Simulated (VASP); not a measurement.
TiRh3, 4 atoms in the cell. The typed cell holds 4 atoms: a = 3.806 Å, b = 3.611 Å, c = 3.784 Å, α = 96.54°, β = 86.17°, γ = 95.88°.  The cell isn't the ideal one: all atoms moved at random, sigma 0.1 Å a component, cell strained at random, sigma 0.06.

```yaml
Program: VASP 6.6.1
Task: single point
Functional: PBE
Potentials_or_basis: VASP PAW PBE potentials, release 64 (Ti_sv, Rh_pv)
Cutoff: 520 eV
k_mesh: 7 × 8 × 7
Occupations: fermi-dirac, width 0.05 eV
Spin: no spin polarisation
Further_INCAR_settings: ALGO = Normal; EDIFF = 1e-07; NBANDS = 36
```

Potentials or basis: VASP PAW PBE potentials, release 64 (Ti_sv, Rh_pv).

Run with:

```sh
$ cat potpaw_PBE.64/Ti_sv/POTCAR potpaw_PBE.64/Rh_pv/POTCAR > POTCAR
$ mpirun -np 1 vasp_std > vasp.out
```

Hardware: 1 thread of Intel(R) Xeon(R) 6975P-C (Granite Rapids), with other jobs on the host.

**Question.** How long does it take, and how much memory?

**Answer.** Run time: 2.5 min on 1 thread of Intel(R) Xeon(R) 6975P-C (Granite Rapids) (shared host), peak memory 0.38 GiB. Counts: scf iterations 18, k points 197.
